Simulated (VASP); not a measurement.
Set up this calculation in VASP 6.6.1, as the native input.

```yaml
Task: single point
Functional: PBEsol
Potentials_or_basis: VASP PAW PBE potentials, release 64 (Lu, I, O)
Cutoff: 520 eV
k_mesh: 7 × 7 × 3
Occupations: fermi-dirac, width 0.1 eV
Spin: no spin polarisation
Dipole_correction: no
Further_INCAR_settings: ALGO = Normal; EDIFF = 1e-06; NBANDS = 47
```

The structure of LuIO lies in POSCAR:

```
LuIO
1.0
    3.8931030000      0.0000000000      0.0000000000
    0.0000000000      3.8931030000      0.0000000000
    0.0000000000      0.0000000000      9.2714060000
Lu I O
2 2 2
Direct
    0.7500000000      0.7500000000      0.3838600000
    0.2500000000      0.2500000000      0.6161400000
    0.2500000000      0.2500000000      0.1791800000
    0.7500000000      0.7500000000      0.8208200000
    0.7500000000      0.2500000000      0.5000000000
    0.2500000000      0.7500000000      0.5000000000
```

These files were run (other wordings do the same):

INCAR

```
SYSTEM = LuIO
PREC     = Accurate       ! precision mode
ENCUT    = 520            ! plane-wave cutoff, eV
EDIFF    = 1E-6           ! SCF threshold, eV
ISMEAR   = -1             ! smearing method
SIGMA    = 0.1            ! smearing width, eV
LREAL    = .FALSE.        ! projectors in reciprocal space
LASPH    = .TRUE.         ! aspherical terms in the spheres
NELM     = 100            ! most SCF steps
ALGO     = Normal         ! electronic algorithm
ISIF     = 2              ! what is computed and relaxed
LWAVE    = .FALSE.        ! write WAVECAR
LCHARG   = .FALSE.        ! write CHGCAR
GGA      = PS             ! functional
NBANDS   = 47             ! bands
```

KPOINTS

```
regular mesh
0
G
  7 7 3
  0 0 0
```

Potentials or basis: VASP PAW PBE potentials, release 64 (Lu, I, O).

Command:

```sh
$ cat potpaw_PBE.64/Lu/POTCAR potpaw_PBE.64/I/POTCAR potpaw_PBE.64/O/POTCAR > POTCAR
$ mpirun -np 1 vasp_std > vasp.out
```

Results of the run:

```yaml
Pressure: -3.4 GPa
Largest_force: 0.433 eV/Å
Band_gap_on_the_k_mesh: 3.20 eV, indirect (least direct gap 3.36 eV)
```

Caveat: the PAW data sets were made with another functional, which shifts forces and pressure a little; spin-orbit coupling is left out, which moves the levels of the heavy elements; this functional lacks dispersion, which binds the layers, so the pressure and a relaxed spacing across them are unreliable.

Run time: 2.8 min on 1 thread of Oxide Virtual Turin-like Processor (shared host), peak memory 0.28 GiB.
